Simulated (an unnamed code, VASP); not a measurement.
# BP in two plane-wave programs, part 2 of 2

Wanted: the spread between two codes on one cell, functional and k mesh. The cell is taken from a series of runs on this material, whose earlier steps may have relaxed, scaled, displaced or heated it; both programs get it as it stands.

VASP 6.6.1 and the unnamed code.

So far: The starting structure; VASP: zone-centre phonons, PBE, pair 1; the unnamed code: zone-centre phonons, PBE, pair 1.

### Step 4. Side by side

Known differences besides the potentials themselves: fixed occupations in the unnamed code, narrow Gaussian smearing in VASP; the cutoff is 420 eV in the unnamed code and 500 eV in VASP. Total energies have different zeros and are not compared.

Compared:

```csv
quantity,unnamed code,VASP,difference
optical mode 1 (cm⁻¹),787.1,785.9,+0.16 %
optical mode 2 (cm⁻¹),793.9,792.7,+0.15 %
optical mode 3 (cm⁻¹),798.9,797.7,+0.15 %
```

Modes are paired by rising frequency, not by their patterns, so a pair may set unlike modes beside each other; they are those without the splitting of longitudinal modes.

### Step 5. The unnamed code: zone-centre phonons, PBE, pair 2

Second derivatives magnify differences that forces hide, and they need a tight electronic threshold. The cell compared in this pair holds 23.88 Å³, against 23.70 Å³ for the pair before.

The cell is taken from a series of runs on this material, whose earlier steps may have relaxed, scaled, displaced or heated it; both programs get it as it stands.

input.yaml reads:

```yaml
crystal:
  lattice:
    - [0.0230977884, 2.296489788, 2.264470947]
    - [2.296489788, 0.0230977884, 2.264470947]
    - [2.3195875765, 2.3195875765, 1.0e-10]
  atoms:
    - { symbol: B, position: [-0.0007905207, -0.0007905207, 0.0007905207] }
    - { symbol: P, position: [0.7507905207, 0.7507905207, 0.7492094793] }
kpoints:
  mp_grid: { grid: [12, 12, 12] }
hamiltonian:
  xc: pbe
  pseudopotentials: { kind: paw, paw: { folder: soft_1 } }
scf:
  occupations: { method: fixed }
output:
  eigenvalues: true
phonons:
  method: dfpt
```

The run is started by

```bash
$ dft run input.yaml --threads 4 --pin off --max-ram 10240MiB --backend cpu --events-out ev --progress --plain --runs-dir out
```

Numbers of over 12 decimals in the logs are rounded to 6 here.

The log of the run:

```text
[...]
Crystal: 2 atoms, lattice volume = 23.883 Å³
Basis set: ecut = 420 eV, 471 PW (Γ), exchange–correlation on 48×48×48 points (8 copies of the dense FFT grid, shifted against one another)
Bands: 8, of which v1, the nominal top of the filled ones, is band 4 counted from 1 (3 counted from 0)
Symmetry: 4 space group operations
k-points: 476 of 1728 (irreducible under 2 space group operations, time reversal used)
[...]
SCF converged after 8 iterations
Free energy (F): -912.437754 eV
[...]
Internal energy: -912.437754 eV  (E = F + TS)
E sigma→0 (E₀):  -912.437754 eV
Fermi energy:    9.030950 eV
[...]
--- Band table (eV; the first three rows and the last of 476) ---
[...]
ASR residual: 1.331e-4 → 0.000e0 eV/Å²; symmetrization residual: 4.617e-7 eV/Å²
  ASR residual per site (eV/Å²): 1.33e-4 4.08e-5
  Γ frequencies (cm⁻¹): 0.00 0.00 0.00 774.04 788.49 798.53
[...]
```

Elapsed: 7.6 s, on 4 threads of Arm Neoverse V2, shared host; peak memory 0.52 GiB.

### Step 6. VASP: zone-centre phonons, PBE, pair 2

The same cell, functional and mesh now go to VASP, with its own data sets.

INCAR reads:

```
SYSTEM = BP
PREC = Accurate
ENCUT = 500
EDIFF = 1E-08
NELM = 120
ISMEAR = 0
SIGMA = 0.01
LREAL = .FALSE.
ALGO = Normal
GGA = PE
NBANDS = 10
LORBIT = 11
LWAVE = .FALSE.
LCHARG = .FALSE.
ISIF = 2
IBRION = 8
LASPH = .TRUE.
GGA_COMPAT = .FALSE.
EFERMI = MIDGAP
KPAR = 2
```

POSCAR reads:

```
BP
1.0
    0.0230977884      2.2964897880      2.2644709470
    2.2964897880      0.0230977884      2.2644709470
    2.3195875765      2.3195875765      0.0000000001
B P
1 1
Direct
    0.9992094793      0.9992094793      0.0007905207
    0.7507905207      0.7507905207      0.7492094793
```

KPOINTS reads:

```
Automatic mesh
0
Gamma
12 12 12
0 0 0
```

The projector-augmented-wave data sets are B and P (PBE family, release 64).

The run is started by

```bash
$ mpirun -np 2 vasp_std
```

The log of the run:

```text
[... set-up lines as in an earlier step ...]
 entering main loop
       N       E                     dE             d eps       ncg     rms          rms(c)
DAV:   1     0.851472813953E+01    0.85147E+01   -0.39300E+03  5616   0.699E+02
DAV:   2    -0.130254379343E+02   -0.21540E+02   -0.20518E+02  7836   0.108E+02
DAV:   3    -0.135796315130E+02   -0.55419E+00   -0.55283E+00  6930   0.160E+01
DAV:   4    -0.135819209725E+02   -0.22895E-02   -0.22891E-02  6916   0.116E+00
[...]
DAV:  13    -0.129199553784E+02    0.29212E-07   -0.89748E-08  7272   0.219E-03    0.346E-03
DAV:  14    -0.129199554542E+02   -0.75823E-07   -0.23509E-08  6192   0.100E-03    0.215E-04
DAV:  15    -0.129199554445E+02    0.96744E-08   -0.17621E-09  3252   0.279E-04
   1 F= -.12919955E+02 E0= -.12919955E+02  d E =0.000000E+00
 Linear response reoptimize wavefunctions to high precision
DAV:   1    -0.129199554460E+02   -0.14477E-08   -0.39399E-10  3970   0.116E-04
DAV:   2    -0.129199554460E+02    0.34106E-11   -0.14243E-11  3038   0.287E-05
 Linear response DOF=           4
 Linear response progress:
[...]
RMM:   9    -0.411354984260E-01    0.47626E-07    0.15568E-07 30626   0.506E-05    0.143E-05
RMM:  10    -0.411355259585E-01   -0.27532E-07    0.72637E-08 31670   0.203E-05    0.999E-06
RMM:  11    -0.411355241807E-01    0.17778E-08    0.98126E-08 29039   0.140E-05    0.290E-07
 first order change of Fermi-energy   0.30062E-04
 force on displaced ion       2 direction 1 : -18.167   0.567   0.001
 Linear response progress:
  Degree of freedom:   4/  4
       N       E                     dE             d eps       ncg     rms          rms(c)
RMM:   2    -0.407403865453E-01    0.23946E-02   -0.86267E-04  8680   0.218E-01    0.143E-01
RMM:   3    -0.407350020868E-01    0.53845E-05   -0.23930E-05  9228   0.367E-02    0.817E-02
RMM:   4    -0.409657653514E-01   -0.23076E-03   -0.20162E-05  9096   0.370E-02    0.847E-03
RMM:   5    -0.409436085298E-01    0.22157E-04   -0.73153E-07  9611   0.573E-03    0.469E-03
[...]
RMM:   9    -0.409284479965E-01   -0.39184E-07   -0.63514E-09 10024   0.488E-05    0.389E-05
RMM:  10    -0.409284174449E-01    0.30552E-07   -0.51255E-09 10036   0.192E-05    0.462E-06
RMM:  11    -0.409284228878E-01   -0.54428E-08   -0.19769E-08  9387   0.125E-05    0.389E-07
 first order change of Fermi-energy  -0.62396E+00
 force on displaced ion       2 direction 3 :   0.000   0.000 -18.264
 Linear response finished
```

From OUTCAR (step 6):

```text
  Total       -0.5563199     -0.5563199     -0.0282594     -0.5292417     -0.0000000     -0.0000000
  in kB      -37.3210074    -37.3210074     -1.8957977    -35.5044481     -0.0000000     -0.0000000
  external PRESSURE =     -25.5126042 kB  Pullay stress =       0.0000000 kB

 POSITION                                       TOTAL-FORCE (eV/Angst)
 -----------------------------------------------------------------------------------
      2.31959      2.31959      4.52536        -0.000000     -0.000000      0.000883
      3.47938      3.47938      3.40029         0.000000      0.000000     -0.000883
 -----------------------------------------------------------------------------------
    total drift:                               -0.000000     -0.000000      0.000006

[... 1 part as in an earlier step ...]

[... 1 further part left out ...]
```

### Step 7. Differences

Both answers:

```csv
quantity,unnamed code,VASP,difference
optical mode 1 (cm⁻¹),774.0,772.9,+0.15 %
optical mode 2 (cm⁻¹),788.5,787.3,+0.15 %
optical mode 3 (cm⁻¹),798.5,797.3,+0.15 %
```

Modes are paired by rising frequency, not by their patterns, so a pair may set unlike modes beside each other; they are those without the splitting of longitudinal modes.

### Step 8. The unnamed code: zone-centre phonons, PBE, pair 3

Second derivatives magnify differences that forces hide, and they need a tight electronic threshold. The cell compared in this pair holds 24.06 Å³, against 23.88 Å³ for the pair before.

The cell is taken from a series of runs on this material, whose earlier steps may have relaxed, scaled, displaced or heated it; both programs get it as it stands.

input.yaml, the sections that differ from step 5:

```yaml
crystal:
  lattice:
    - [0.0346496345, 2.3076789966, 2.2595869247]
    - [2.3076789966, 0.0346496345, 2.2595869247]
    - [2.3423286312, 2.3423286312, 1.0e-10]
  atoms:
    - { symbol: B, position: [-0.0011503243, -0.0011503243, 0.0011503243] }
    - { symbol: P, position: [0.7511503243, 0.7511503243, 0.7488496757] }
# kpoints, hamiltonian, scf, output, phonons: as in step 5
```

The run is started by

```bash
$ dft run input.yaml --threads 4 --pin off --max-ram 10240MiB --backend cpu --events-out ev --progress --plain --runs-dir out
```

The log of the run:

```text
[...]
Crystal: 2 atoms, lattice volume = 24.061 Å³
Basis set: ecut = 420 eV, 487 PW (Γ), exchange–correlation on 48×48×48 points (8 copies of the dense FFT grid, shifted against one another)
Bands: 8, of which v1, the nominal top of the filled ones, is band 4 counted from 1 (3 counted from 0)
Symmetry: 4 space group operations
k-points: 476 of 1728 (irreducible under 2 space group operations, time reversal used)
[...]
SCF converged after 8 iterations
Free energy (F): -912.425021 eV
[...]
Internal energy: -912.425021 eV  (E = F + TS)
E sigma→0 (E₀):  -912.425021 eV
Fermi energy:    8.968750 eV
[...]
--- Band table (eV; the first three rows and the last of 476) ---
[...]
ASR residual: 1.671e-4 → 0.000e0 eV/Å²; symmetrization residual: 4.479e-7 eV/Å²
  ASR residual per site (eV/Å²): 1.67e-4 3.23e-5
  Γ frequencies (cm⁻¹): 0.00 0.00 0.00 760.44 783.26 798.30
[...]
```

Run time: 7.7 s. Hardware: 4 threads of Arm Neoverse V2, shared host; peak memory 0.52 GiB.

### Step 9. VASP: zone-centre phonons, PBE, pair 3

The same cell, functional and mesh now go to VASP, with its own data sets.

INCAR is that of step 6.

POSCAR reads:

```
BP
1.0
    0.0346496345      2.3076789966      2.2595869247
    2.3076789966      0.0346496345      2.2595869247
    2.3423286312      2.3423286312      0.0000000001
B P
1 1
Direct
    0.9988496757      0.9988496757      0.0011503243
    0.7511503243      0.7511503243      0.7488496757
```

KPOINTS is that of step 6.

The run is started by

```bash
$ mpirun -np 2 vasp_std
```

The log of the run:

```text
[... set-up lines as in an earlier step ...]
 entering main loop
       N       E                     dE             d eps       ncg     rms          rms(c)
DAV:   1     0.851774965688E+01    0.85177E+01   -0.39384E+03  5608   0.700E+02
DAV:   2    -0.130030447438E+02   -0.21521E+02   -0.20434E+02  7952   0.107E+02
DAV:   3    -0.135523198497E+02   -0.54928E+00   -0.54817E+00  6886   0.160E+01
DAV:   4    -0.135545516500E+02   -0.22318E-02   -0.22315E-02  6958   0.117E+00
[...]
DAV:  13    -0.129070673297E+02    0.90025E-08   -0.10456E-07  7464   0.232E-03    0.303E-03
DAV:  14    -0.129070674065E+02   -0.76809E-07   -0.21403E-08  6224   0.995E-04    0.261E-04
DAV:  15    -0.129070674031E+02    0.34097E-08   -0.15004E-09  3304   0.268E-04
   1 F= -.12907067E+02 E0= -.12907067E+02  d E =0.000000E+00
 Linear response reoptimize wavefunctions to high precision
DAV:   1    -0.129070674033E+02   -0.14711E-09   -0.31055E-10  3990   0.110E-04
DAV:   2    -0.129070674033E+02    0.13642E-11   -0.11114E-11  3066   0.258E-05
 Linear response DOF=           4
 Linear response progress:
[...]
RMM:   9    -0.411872042123E-01    0.59115E-07    0.18442E-08 30610   0.473E-05    0.138E-05
RMM:  10    -0.411872271231E-01   -0.22911E-07    0.28294E-08 31717   0.160E-05    0.101E-05
RMM:  11    -0.411872259579E-01    0.11652E-08    0.24669E-08 28959   0.995E-06    0.306E-07
 first order change of Fermi-energy   0.32430E-04
 force on displaced ion       2 direction 1 : -17.855   0.867   0.001
 Linear response progress:
  Degree of freedom:   4/  4
       N       E                     dE             d eps       ncg     rms          rms(c)
RMM:   1    -0.430882799122E-01   -0.43088E-01    0.74286E-03 13020   0.141E+00
RMM:   2    -0.407327852075E-01    0.23555E-02   -0.86538E-04  8686   0.218E-01    0.141E-01
RMM:   3    -0.407176884673E-01    0.15097E-04   -0.25340E-05  9229   0.372E-02    0.810E-02
RMM:   4    -0.409312366896E-01   -0.21355E-03   -0.19525E-05  9099   0.364E-02    0.858E-03
[...]
RMM:   9    -0.408995150859E-01   -0.25174E-07   -0.29001E-09 10049   0.421E-05    0.368E-05
RMM:  10    -0.408994920303E-01    0.23056E-07   -0.38222E-09 10015   0.137E-05    0.397E-06
RMM:  11    -0.408994963818E-01   -0.43514E-08   -0.17958E-08  9416   0.751E-06    0.383E-07
 first order change of Fermi-energy  -0.85778E+00
 force on displaced ion       2 direction 3 :   0.000   0.000 -18.025
 Linear response finished
```

OUTCAR, selected parts (step 9):

```text
  Total       -0.8031810     -0.8031810     -0.0273261     -0.7772792     -0.0000000     -0.0000000
  in kB      -53.4825456    -53.4825456     -1.8196001    -51.7577855     -0.0000000     -0.0000000
  external PRESSURE =     -36.2615638 kB  Pullay stress =       0.0000000 kB

 POSITION                                       TOTAL-FORCE (eV/Angst)
 -----------------------------------------------------------------------------------
      2.34233      2.34233      4.51398        -0.000000     -0.000000      0.001349
      3.51349      3.51349      3.39458         0.000000      0.000000     -0.001349
 -----------------------------------------------------------------------------------
    total drift:                               -0.000000     -0.000000     -0.000081

[... 1 part as in an earlier step ...]

[... 1 further part left out ...]
```

### Step 10. Comparison

Both answers:

| quantity | unnamed code | VASP | difference |
| --- | --- | --- | --- |
| optical mode 1 (cm⁻¹) | 760.4 | 759.3 | +0.15 % |
| optical mode 2 (cm⁻¹) | 783.3 | 782.1 | +0.14 % |
| optical mode 3 (cm⁻¹) | 798.3 | 797.1 | +0.15 % |

Modes are paired by rising frequency, not by their patterns, so a pair may set unlike modes beside each other; they are those without the splitting of longitudinal modes.

### Step 11. What came out

| Quantity | Value |
| --- | --- |
| r.m.s. difference of the optical zone-centre modes, each program's sorted by frequency (zone-centre phonons, PBE, pair 1) | 1.2 cm⁻¹ |
| r.m.s. difference of the optical zone-centre modes, each program's sorted by frequency (zone-centre phonons, PBE, pair 2) | 1.2 cm⁻¹ |
| r.m.s. difference of the optical zone-centre modes, each program's sorted by frequency (zone-centre phonons, PBE, pair 3) | 1.2 cm⁻¹ |

The r.m.s. difference of the optical zone-centre modes, each program's sorted by frequency is 1.2 cm⁻¹ (zone-centre phonons, PBE, pair 1). 1 further pair of this series is not shown here. Such differences can come from data sets, numerical settings and the points named under the comparisons, not from the functional's error against experiment.

[Lines on the potential files, build, host, timing and source positions are cut from VASP's logs without a mark.]

[Logs are printed without paths, hosts, clocks, repeated set-up lines and the standing remarks that a program may print on its own settings, such as how far it seeks lower states.]

[Hosts, paths, dates, database ids (printed as entryN), source tags and the programs' standing remarks are cut or masked in the printed files.]

[VASP runs that did not converge can be left out without a line of their own.]
